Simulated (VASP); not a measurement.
# MnPt3 (Pm-3m) in VASP: a series of runs

Runs on MnPt3. Level: r2SCAN. Tasks: single point.

Program: VASP 6.6.1. These are calculated values, not measurements. Logs are shortened: lines on timing, memory, paths and dates and some standing lists are left out, and cuts for length are marked.

## Step 1: The cell of the first run

The structure is cubic, space group Pm-3m (No. 221). Conventional cell: a = 3.932 Å, b = 3.932 Å, c = 3.932 Å, α = 90.00°, β = 90.00°, γ = 90.00°. Within 3.7 Å of Mn (site symmetry m-3m) lie 12 Pt at 2.78 Å. Pt (site symmetry 4/mmm) has 4 Mn at 2.78 Å and 8 Pt at 2.78 Å within 3.7 Å.

## Step 2: Single point, r2SCAN, collinear spin, ferromagnetic start

POSCAR reads:

```
MnPt3
1.0
    3.9322328667      0.0000000000      0.0000000000
    0.0000000000      3.9322328667      0.0000000000
    0.0000000000      0.0000000000      3.9322328667
Mn Pt
1 3
Direct
    0.0000000000      0.0000000000      0.0000000000
    0.0000000000      0.5000000000      0.5000000000
    0.5000000000      0.0000000000      0.5000000000
    0.5000000000      0.5000000000      0.0000000000
```

INCAR.step1 reads:

```
  PREC = Accurate
  ENCUT = 520
  ISMEAR = -1
  SIGMA = 0.15
  LREAL = False
  LASPH = True
  NELM = 150
  ISPIN = 2
  MAGMOM = 2.8 0 0 0
  LMAXMIX = 4
  NBANDS = 34
  GGA = PE
  ALGO = Normal
  EDIFF = 1E-4
  LWAVE = True
  LCHARG = False
```

INCAR.step2 reads:

```
  PREC = Accurate
  ENCUT = 520
  EDIFF = 1E-6
  ISMEAR = -1
  SIGMA = 0.15
  LREAL = False
  LASPH = True
  NELM = 150
  ALGO = Normal
  ISIF = 2
  LWAVE = False
  LCHARG = False
  ISPIN = 2
  MAGMOM = 2.8 0 0 0
  LORBIT = 11
  LMAXMIX = 4
  METAGGA = R2SCAN
  LMIXTAU = True
  NBANDS = 34
  ISTART = 1
```

KPOINTS reads:

```
regular mesh
0
Gamma
  6 6 6
```

Potentials or basis: VASP PAW PBE potentials, release 64 (Mn_pv, Pt).

Command:

```console
$ cat potpaw_PBE.64/Mn_pv/POTCAR potpaw_PBE.64/Pt/POTCAR > POTCAR
$ cp INCAR.step1 INCAR
$ mpirun -np 1 vasp_std > vasp.out
$ cp INCAR.step2 INCAR
$ mpirun -np 1 vasp_std > vasp.out
```

OUTCAR:

```text
PREC = Accurate
   ENCUT = 520
   EDIFF = 1E-6
   ISMEAR = -1
   LREAL = False
   LASPH = True
   NELM = 150
   ISIF = 2
   ISPIN = 2
   LORBIT = 11
   METAGGA = R2SCAN
   ISTART = 1

 ion  position               nearest neighbor table
   1  0.000  0.000  0.000-   2 2.78   3 2.78   4 2.78   2 2.78   3 2.78   2 2.78   4 2.78   2 2.78
                             3 2.78   4 2.78   3 2.78   4 2.78
   2  0.000  0.500  0.500-   1 2.78   3 2.78   4 2.78   1 2.78   4 2.78   1 2.78   3 2.78   1 2.78
                             3 2.78   4 2.78   4 2.78   3 2.78
   3  0.500  0.000  0.500-   1 2.78   2 2.78   4 2.78   1 2.78   4 2.78   2 2.78   4 2.78   4 2.78
                             1 2.78   2 2.78   1 2.78   2 2.78
   4  0.500  0.500  0.000-   1 2.78   2 2.78   3 2.78   2 2.78   3 2.78   1 2.78   3 2.78   3 2.78
                             1 2.78   2 2.78   2 2.78   1 2.78

  LATTYP: Found a simple cubic cell.
 ALAT       =     3.9322328667

  Lattice vectors:

 A1 = (   3.9322328667,   0.0000000000,   0.0000000000)
 A2 = (   0.0000000000,   3.9322328667,   0.0000000000)
 A3 = (   0.0000000000,   0.0000000000,   3.9322328667)

Analysis of symmetry for initial positions (statically):
=====================================================================
 Subroutine PRICEL returns:
 Original cell was already a primitive cell.

 Routine SETGRP: Setting up the symmetry group for a
 simple cubic supercell.

 Subroutine GETGRP returns: Found 48 space group operations
 (whereof 48 operations were pure point group operations)
 out of a pool of 48 trial point group operations.

The static configuration has the point symmetry O_h .

Analysis of symmetry for dynamics (positions and initial velocities):
=====================================================================
 Subroutine PRICEL returns:
 Original cell was already a primitive cell.

 Routine SETGRP: Setting up the symmetry group for a
 simple cubic supercell.

 Subroutine GETGRP returns: Found 48 space group operations
 (whereof 48 operations were pure point group operations)
 out of a pool of 48 trial point group operations.

The dynamic configuration has the point symmetry O_h .

Analysis of structural, dynamic, and magnetic symmetry:
=====================================================================
 Subroutine PRICEL returns:
 Original cell was already a primitive cell.

 Routine SETGRP: Setting up the symmetry group for a
 simple cubic supercell.

 Subroutine GETGRP returns: Found 48 space group operations
 (whereof 48 operations were pure point group operations)
 out of a pool of 48 trial point group operations.

The overall configuration has the point symmetry O_h .

 Subroutine INISYM returns: Found 48 space group operations
 (whereof 48 operations are pure point group operations),
 and found     1 'primitive' translations

----------------------------------------------------------------------------------------

                                     Primitive cell

  volume of cell :      60.8020

  direct lattice vectors                    reciprocal lattice vectors
     3.932232867  0.000000000  0.000000000     0.254308438  0.000000000  0.000000000
     0.000000000  3.932232867  0.000000000     0.000000000  0.254308438  0.000000000
     0.000000000  0.000000000  3.932232867     0.000000000  0.000000000  0.254308438

  length of vectors
     3.932232867  3.932232867  3.932232867     0.254308438  0.254308438  0.254308438

  position of ions in fractional coordinates (direct lattice)
     0.000000000  0.000000000  0.000000000
     0.000000000  0.500000000  0.500000000
     0.500000000  0.000000000  0.500000000
     0.500000000  0.500000000  0.000000000

  ion indices of the primitive-cell ions
   primitive index   ion index
                 1           1
                 2           2
                 3           3
                 4           4

----------------------------------------------------------------------------------------

 KPOINTS: regular mesh

Automatic generation of k-mesh.
 Grid dimensions read from file:
 generate k-points for:    6    6    6

 Generating k-lattice:

  Cartesian coordinates                     Fractional coordinates (reciprocal lattice)
     0.042384740  0.000000000  0.000000000     0.166666667  0.000000000  0.000000000
     0.000000000  0.042384740  0.000000000     0.000000000  0.166666667  0.000000000
     0.000000000  0.000000000  0.042384740     0.000000000  0.000000000  0.166666667

  Length of vectors
     0.042384740  0.042384740  0.042384740

  Shift w.r.t. Gamma in fractional coordinates (k-lattice)
     0.000000000  0.000000000  0.000000000

 Subroutine IBZKPT returns following result:
 ===========================================

 Found     20 irreducible k-points:

 Following reciprocal coordinates:
            Coordinates               Weight
  0.000000  0.000000  0.000000      1.000000
  0.166667  0.000000  0.000000      6.000000
  0.333333  0.000000  0.000000      6.000000
  0.500000  0.000000  0.000000      3.000000
  0.166667  0.166667  0.000000     12.000000
  0.333333  0.166667  0.000000     24.000000
[... 12 lines left out ...]
  0.500000  0.500000  0.333333      6.000000
  0.500000  0.500000  0.500000      1.000000
   k-points           NKPTS =     20   k-points in BZ     NKDIM =     20   number of bands    NBANDS=     34
   number of dos      NEDOS =    301   number of ions     NIONS =      4
   total plane-waves  NPLWV =  27000
   dimension x,y,z NGX =    30 NGY =   30 NGZ =   30
   dimension x,y,z NGXF=    60 NGYF=   60 NGZF=   60
   ions per type =               1   3
   NGX,Y,Z   is equivalent  to a cutoff of  12.68, 12.68, 12.68 a.u.
   NGXF,Y,Z  is equivalent  to a cutoff of  25.37, 25.37, 25.37 a.u.
 SYSTEM =  unknown system
   PREC   = accura    normal or accurate (medium, high low for compatibility)
   ISTART =      1    job   : 0-new  1-cont  2-samecut
   ICHARG =      0    charge: 1-file 2-atom 10-const
   ISPIN  =      2    spin polarized calculation?
   LNONCOLLINEAR =      F non collinear calculations
   LSORBIT =      F    spin-orbit coupling
   LASPH  =      T    aspherical Exc in radial PAW
   ENCUT  =  520.0 eV  38.22 Ry    6.18 a.u.   7.31  7.31  7.31*2*pi/ulx,y,z
   NELM   =    150;   NELMIN=  2; NELMDL=  0     # of ELM steps
   EDIFF  = 0.1E-05   stopping-criterion for ELM
   LREAL  =      F    real-space projection
   EDIFFG = 0.1E-04   stopping-criterion for IOM
   NSW    =      0    number of steps for IOM
   IBRION =     -1    ionic relax: 0-MD 1-quasi-New 2-CG
   NFREE  =      0    steps in history (QN), initial steepest desc. (CG)
   ISIF   =      2    stress and relaxation
   ISYM   =      2    0-nonsym 1-usesym 2-fastsym
   POTIM  = 0.5000    time-step for ionic-motion
   TEBEG  =    0.0;   TEEND  =   0.0 temperature during run
   PSTRESS=    0.0 pullay stress
   NELECT =      43.0000    total number of electrons
   NUPDOWN=      -1.0000    fix difference up-down
   EMIN   =  10.00;   EMAX   =-10.00  energy-range for DOS
   EFERMI =   0.00;   METHOD = LEGACY
   ISMEAR =    -1;   SIGMA  =   0.15  broadening in eV -4-tet -1-fermi 0-gaus
   EFERMI_NEDOS =   21; number of points for ismear=-14 and -15
   IALGO  =     38    algorithm
   IMIX   =      4    mixing-type and parameters
     AMIX     =   0.40;   BMIX     =  1.00
     AMIX_MAG =   1.60;   BMIX_MAG =  1.00
  volume/ion in A,a.u.               =      15.20       102.58
  Fermi-wavevector in a.u.,A,eV,Ry     =   1.458563  2.756284 28.945102  2.127405
  Thomas-Fermi vector in A             =   2.575232
   LORBIT       =     11    0 simple, 1 ext, 2 COOP (PROOUT), +10 PAW based schemes
   METAGGA = R2SCAN    functional components
   LHFCALC =     F    Hartree Fock is set to
   AEXX    =    0.0000 exact exchange contribution
   IVDW    =     0    specifies the selected vdW correction
   LEPSILON=     F    determine dielectric tensor
   LRPA    =     F    only Hartree local field effects (RPA)
 spin polarized calculation
  energy-cutoff  :      520.00
  volume of cell :       60.80
 maximum number of plane-waves:      1662
 NGX is ok and might be reduce to    30
   NGX = 15   NGY = 15   NGZ = 15

 number of electron      42.9999983 magnetization       4.5218513

 Free energy of the ion-electron system (eV)
  ---------------------------------------------------
  ext. energy  EPLUGINS =         0.00000000
  ---------------------------------------------------
  free energy    TOTEN  =      -171.47842888 eV

  energy without entropy =     -171.25445923  energy(sigma->0) =     -171.36644406

 E-fermi :   9.8531     XC(G=0): -14.1638

 val. band max:        9.8473083740   @ k =   0.5000   0.5000   0.3333
 cond. band min:       9.8565172722   @ k =   0.3333   0.1667   0.0000
 fundamental gap:      0.0092088982
 Fermi energy:         9.8531370996

 spin component 1

 k-point     1 :       0.0000    0.0000    0.0000
  band No.  band energies     occupation
      1     -42.4823      1.00000
      2     -42.4823      1.00000
      3     -42.4823      1.00000
      4       0.0412      1.00000
      5       2.9148      1.00000
      6       3.3887      1.00000
[... 709 lines left out ...]
     32      25.5751      0.00000
     33      25.6702      0.00000
 Fermi energy:         9.8531370996

 spin component 2

 k-point     1 :       0.0000    0.0000    0.0000
  band No.  band energies     occupation
      1     -36.7873      1.00000
      2     -36.7873      1.00000
      3     -36.7873      1.00000
      4       0.0452      1.00000
      5       3.0307      1.00000
      6       3.8712      1.00000
[... 709 lines left out ...]
     32      25.5165      0.00000
     33      25.6359      0.00000
 [bands above 33 left out]

------------------------ aborting loop because EDIFF is reached ----------------------------------------

  FORCE on cell =-STRESS in cart. coord.  units (eV):
  Direction    XX          YY          ZZ          XY          YZ          ZX
  --------------------------------------------------------------------------------------
  -------------------------------------------------------------------------------------
  Total       -1.0897814     -1.0897814     -1.0897814      0.0000000      0.0000000     -0.0000000
  in kB      -28.7165511    -28.7165511    -28.7165511      0.0000000      0.0000000     -0.0000000
  external PRESSURE =     -28.7165511 kB  Pullay stress =       0.0000000 kB

 VOLUME and BASIS-vectors are now :
 -----------------------------------------------------------------------------
  energy-cutoff  :      520.00
  volume of cell :       60.80
      direct lattice vectors                 reciprocal lattice vectors
     3.932232867  0.000000000  0.000000000     0.254308438  0.000000000  0.000000000
     0.000000000  3.932232867  0.000000000     0.000000000  0.254308438  0.000000000
     0.000000000  0.000000000  3.932232867     0.000000000  0.000000000  0.254308438

 POSITION                                       TOTAL-FORCE (eV/Angst)
 -----------------------------------------------------------------------------------
      0.00000      0.00000      0.00000         0.000000      0.000000      0.000000
      0.00000      1.96612      1.96612         0.000000      0.000000      0.000000
      1.96612      0.00000      1.96612         0.000000      0.000000      0.000000
      1.96612      1.96612      0.00000         0.000000      0.000000      0.000000
 -----------------------------------------------------------------------------------
    total drift:                                0.000000      0.000000     -0.000000

  FREE ENERGIE OF THE ION-ELECTRON SYSTEM (eV)
  ---------------------------------------------------
  free  energy   TOTEN  =      -171.4784288814 eV

  energy  without entropy=     -171.2544592307  energy(sigma->0) =     -171.36644406

 total charge

# of ion       s       p       d       tot
------------------------------------------
    1        0.297   6.229   4.912  11.438
    2        0.667   0.587   8.054   9.307
    3        0.667   0.587   8.054   9.307
    4        0.667   0.587   8.054   9.307
--------------------------------------------------
tot          2.297   7.991  29.073  39.361

 magnetization (x)

# of ion       s       p       d       tot
------------------------------------------
    1        0.021   0.034   4.015   4.070
    2       -0.023  -0.041   0.180   0.117
    3       -0.023  -0.041   0.180   0.117
    4       -0.023  -0.041   0.180   0.117
--------------------------------------------------
tot         -0.047  -0.089   4.557   4.420
```

Run time: 10 min. Hardware: 1 thread of Intel Xeon 8259CL, shared host; peak memory 0.23 GiB.

Results:

```yaml
Free_energy: -171.4784 eV
Pressure: -2.9 GPa
Net_moment: 4.52 μB per cell
Site_moments: Mn +4.07; Pt +0.12 μB
Valence_electrons_inside_the_program's_atomic_spheres: Mn 11.44; Pt 9.31
```

Levels at points of the mesh, in eV from the Fermi level:
Spin up:
```
           k point  band 20  band 21  band 22  band 23  band 24  band 25  band 26  band 27
(0.00, 0.00, 0.00)    -0.66     0.03     0.54     0.54     0.54     1.91     1.91     1.91
(0.50, 0.00, 0.00)    -2.08    -1.95    -1.66    -0.86    -0.70     0.54     7.73     7.73
(0.50, 0.50, 0.00)    -2.12    -2.12    -1.72    -1.58     0.30     1.38     1.96     1.96
(0.50, 0.50, 0.50)    -0.73    -0.40    -0.40    -0.40    -0.05     0.07     0.07     0.07
```
Spin down:
```csv
k point,band 17,band 18,band 19,band 20,band 21,band 22
"(0.00, 0.00, 0.00)",0.81,0.81,0.81,2.03,2.03,2.03
"(0.50, 0.00, 0.00)",-1.93,-1.83,-0.72,0.81,1.68,1.68
"(0.50, 0.50, 0.00)",-2.41,-1.52,-1.49,-0.84,2.06,2.06
"(0.50, 0.50, 0.50)",-0.27,-0.27,-0.20,0.33,0.33,0.33
```

Caveat: the PAW data sets were made with another functional, which shifts forces and pressure a little; spin-orbit coupling is left out, which moves the levels of the heavy elements.

## Step 3: Single point, r2SCAN, collinear spin, ferromagnetic start

This run uses another cell than the first one, of 15.57 Å³/atom.

POSCAR reads:

```
MnPt3
1.0
    3.9639457916      0.0000000000      0.0000000000
    0.0000000000      3.9639457916      0.0000000000
    0.0000000000      0.0000000000      3.9639457916
Mn Pt
1 3
Direct
    0.0000000000      0.0000000000      0.0000000000
    0.0000000000      0.5000000000      0.5000000000
    0.5000000000      0.0000000000      0.5000000000
    0.5000000000      0.5000000000      0.0000000000
```

INCAR.step1 reads:

```
SYSTEM = MnPt3
PREC     = Accurate       ! precision mode
ENCUT    = 520            ! plane-wave cutoff, eV
ISMEAR   = -1             ! smearing method
SIGMA    = 0.15           ! smearing width, eV
LREAL    = .False.        ! projectors in reciprocal space
LASPH    = .True.         ! aspherical terms in the spheres
NELM     = 150            ! most SCF steps
ISPIN    = 2              ! spin polarisation
MAGMOM   = 2.8 0 0 0      ! initial moments
LMAXMIX  = 4              ! l up to which the mixer works
NBANDS   = 34             ! bands
GGA      = PE             ! functional
ALGO     = Normal         ! electronic algorithm
EDIFF    = 1E-4           ! SCF threshold, eV
LWAVE    = .True.         ! write WAVECAR
LCHARG   = .False.        ! write CHGCAR
```

INCAR.step2 reads:

```
SYSTEM = MnPt3
PREC     = Accurate       ! precision mode
ENCUT    = 520            ! plane-wave cutoff, eV
EDIFF    = 1E-6           ! SCF threshold, eV
ISMEAR   = -1             ! smearing method
SIGMA    = 0.15           ! smearing width, eV
LREAL    = .False.        ! projectors in reciprocal space
LASPH    = .True.         ! aspherical terms in the spheres
NELM     = 150            ! most SCF steps
ALGO     = Normal         ! electronic algorithm
ISIF     = 2              ! what is computed and relaxed
LWAVE    = .False.        ! write WAVECAR
LCHARG   = .False.        ! write CHGCAR
ISPIN    = 2              ! spin polarisation
MAGMOM   = 2.8 0 0 0      ! initial moments
LORBIT   = 11             ! projections on sites
LMAXMIX  = 4              ! l up to which the mixer works
METAGGA  = R2SCAN         ! meta-GGA
LMIXTAU  = .True.       
NBANDS   = 34             ! bands
ISTART   = 1
```

KPOINTS reads:

```
Automatic mesh
0
Gamma
  6 6 6
  0 0 0
```

Potentials or basis: VASP PAW PBE potentials, release 64 (Mn_pv, Pt).

Command:

```console
$ cat potpaw_PBE.64/Mn_pv/POTCAR potpaw_PBE.64/Pt/POTCAR > POTCAR
$ cp INCAR.step1 INCAR
$ mpirun -np 1 vasp_std > vasp.out
$ cp INCAR.step2 INCAR
$ mpirun -np 1 vasp_std > vasp.out
```

Wall time 8.4 min (1 thread of Intel Xeon 8259CL, shared host); peak memory 0.24 GiB.

The run converged. Its results:

```
Free energy                                           : -171.4295 eV
Pressure                                              : -7.6 GPa
Net moment                                            : 4.56 μB per cell
Site moments                                          : Mn +4.11; Pt +0.12 μB
Valence electrons inside the program's atomic spheres : Mn 11.41; Pt 9.25
```

Levels at points of the mesh, in eV from the Fermi level:
Spin up:
```csv
k point,band 19,band 20,band 21,band 22,band 23,band 24,band 25,band 26,band 27,band 28
"(0.00, 0.00, 0.00)",-0.67,-0.67,0.02,0.51,0.51,0.51,1.93,1.93,1.93,8.23
"(0.50, 0.00, 0.00)",-2.00,-2.00,-1.88,-1.67,-0.83,-0.73,0.51,7.55,7.56,7.61
"(0.50, 0.50, 0.00)",-2.47,-2.10,-2.10,-1.65,-1.53,0.24,1.33,1.90,1.90,10.69
"(0.50, 0.50, 0.50)",-0.74,-0.74,-0.33,-0.33,-0.33,0.04,0.06,0.06,0.06,5.14
```
Spin down:
| k point | band 15 | band 16 | band 17 | band 18 | band 19 | band 20 | band 21 | band 22 | band 23 | band 24 |
| --- | --- | --- | --- | --- | --- | --- | --- | --- | --- | --- |
| (0.00, 0.00, 0.00) | -0.94 | 0.25 | 0.78 | 0.78 | 0.78 | 2.05 | 2.05 | 2.05 | 2.95 | 2.95 |
| (0.50, 0.00, 0.00) | -2.38 | -1.86 | -1.86 | -1.76 | -0.70 | 0.78 | 1.73 | 1.73 | 2.40 | 2.52 |
| (0.50, 0.50, 0.00) | -2.37 | -2.37 | -2.31 | -1.47 | -1.43 | -0.75 | 2.11 | 2.11 | 2.13 | 2.13 |
| (0.50, 0.50, 0.50) | -1.89 | -0.20 | -0.20 | -0.20 | -0.11 | 0.31 | 0.31 | 0.31 | 2.54 | 2.54 |

Caveat: the cell stands under tension; the PAW data sets were made with another functional, which shifts forces and pressure a little; spin-orbit coupling is left out, which moves the levels of the heavy elements.

[end of part 1 of 2]
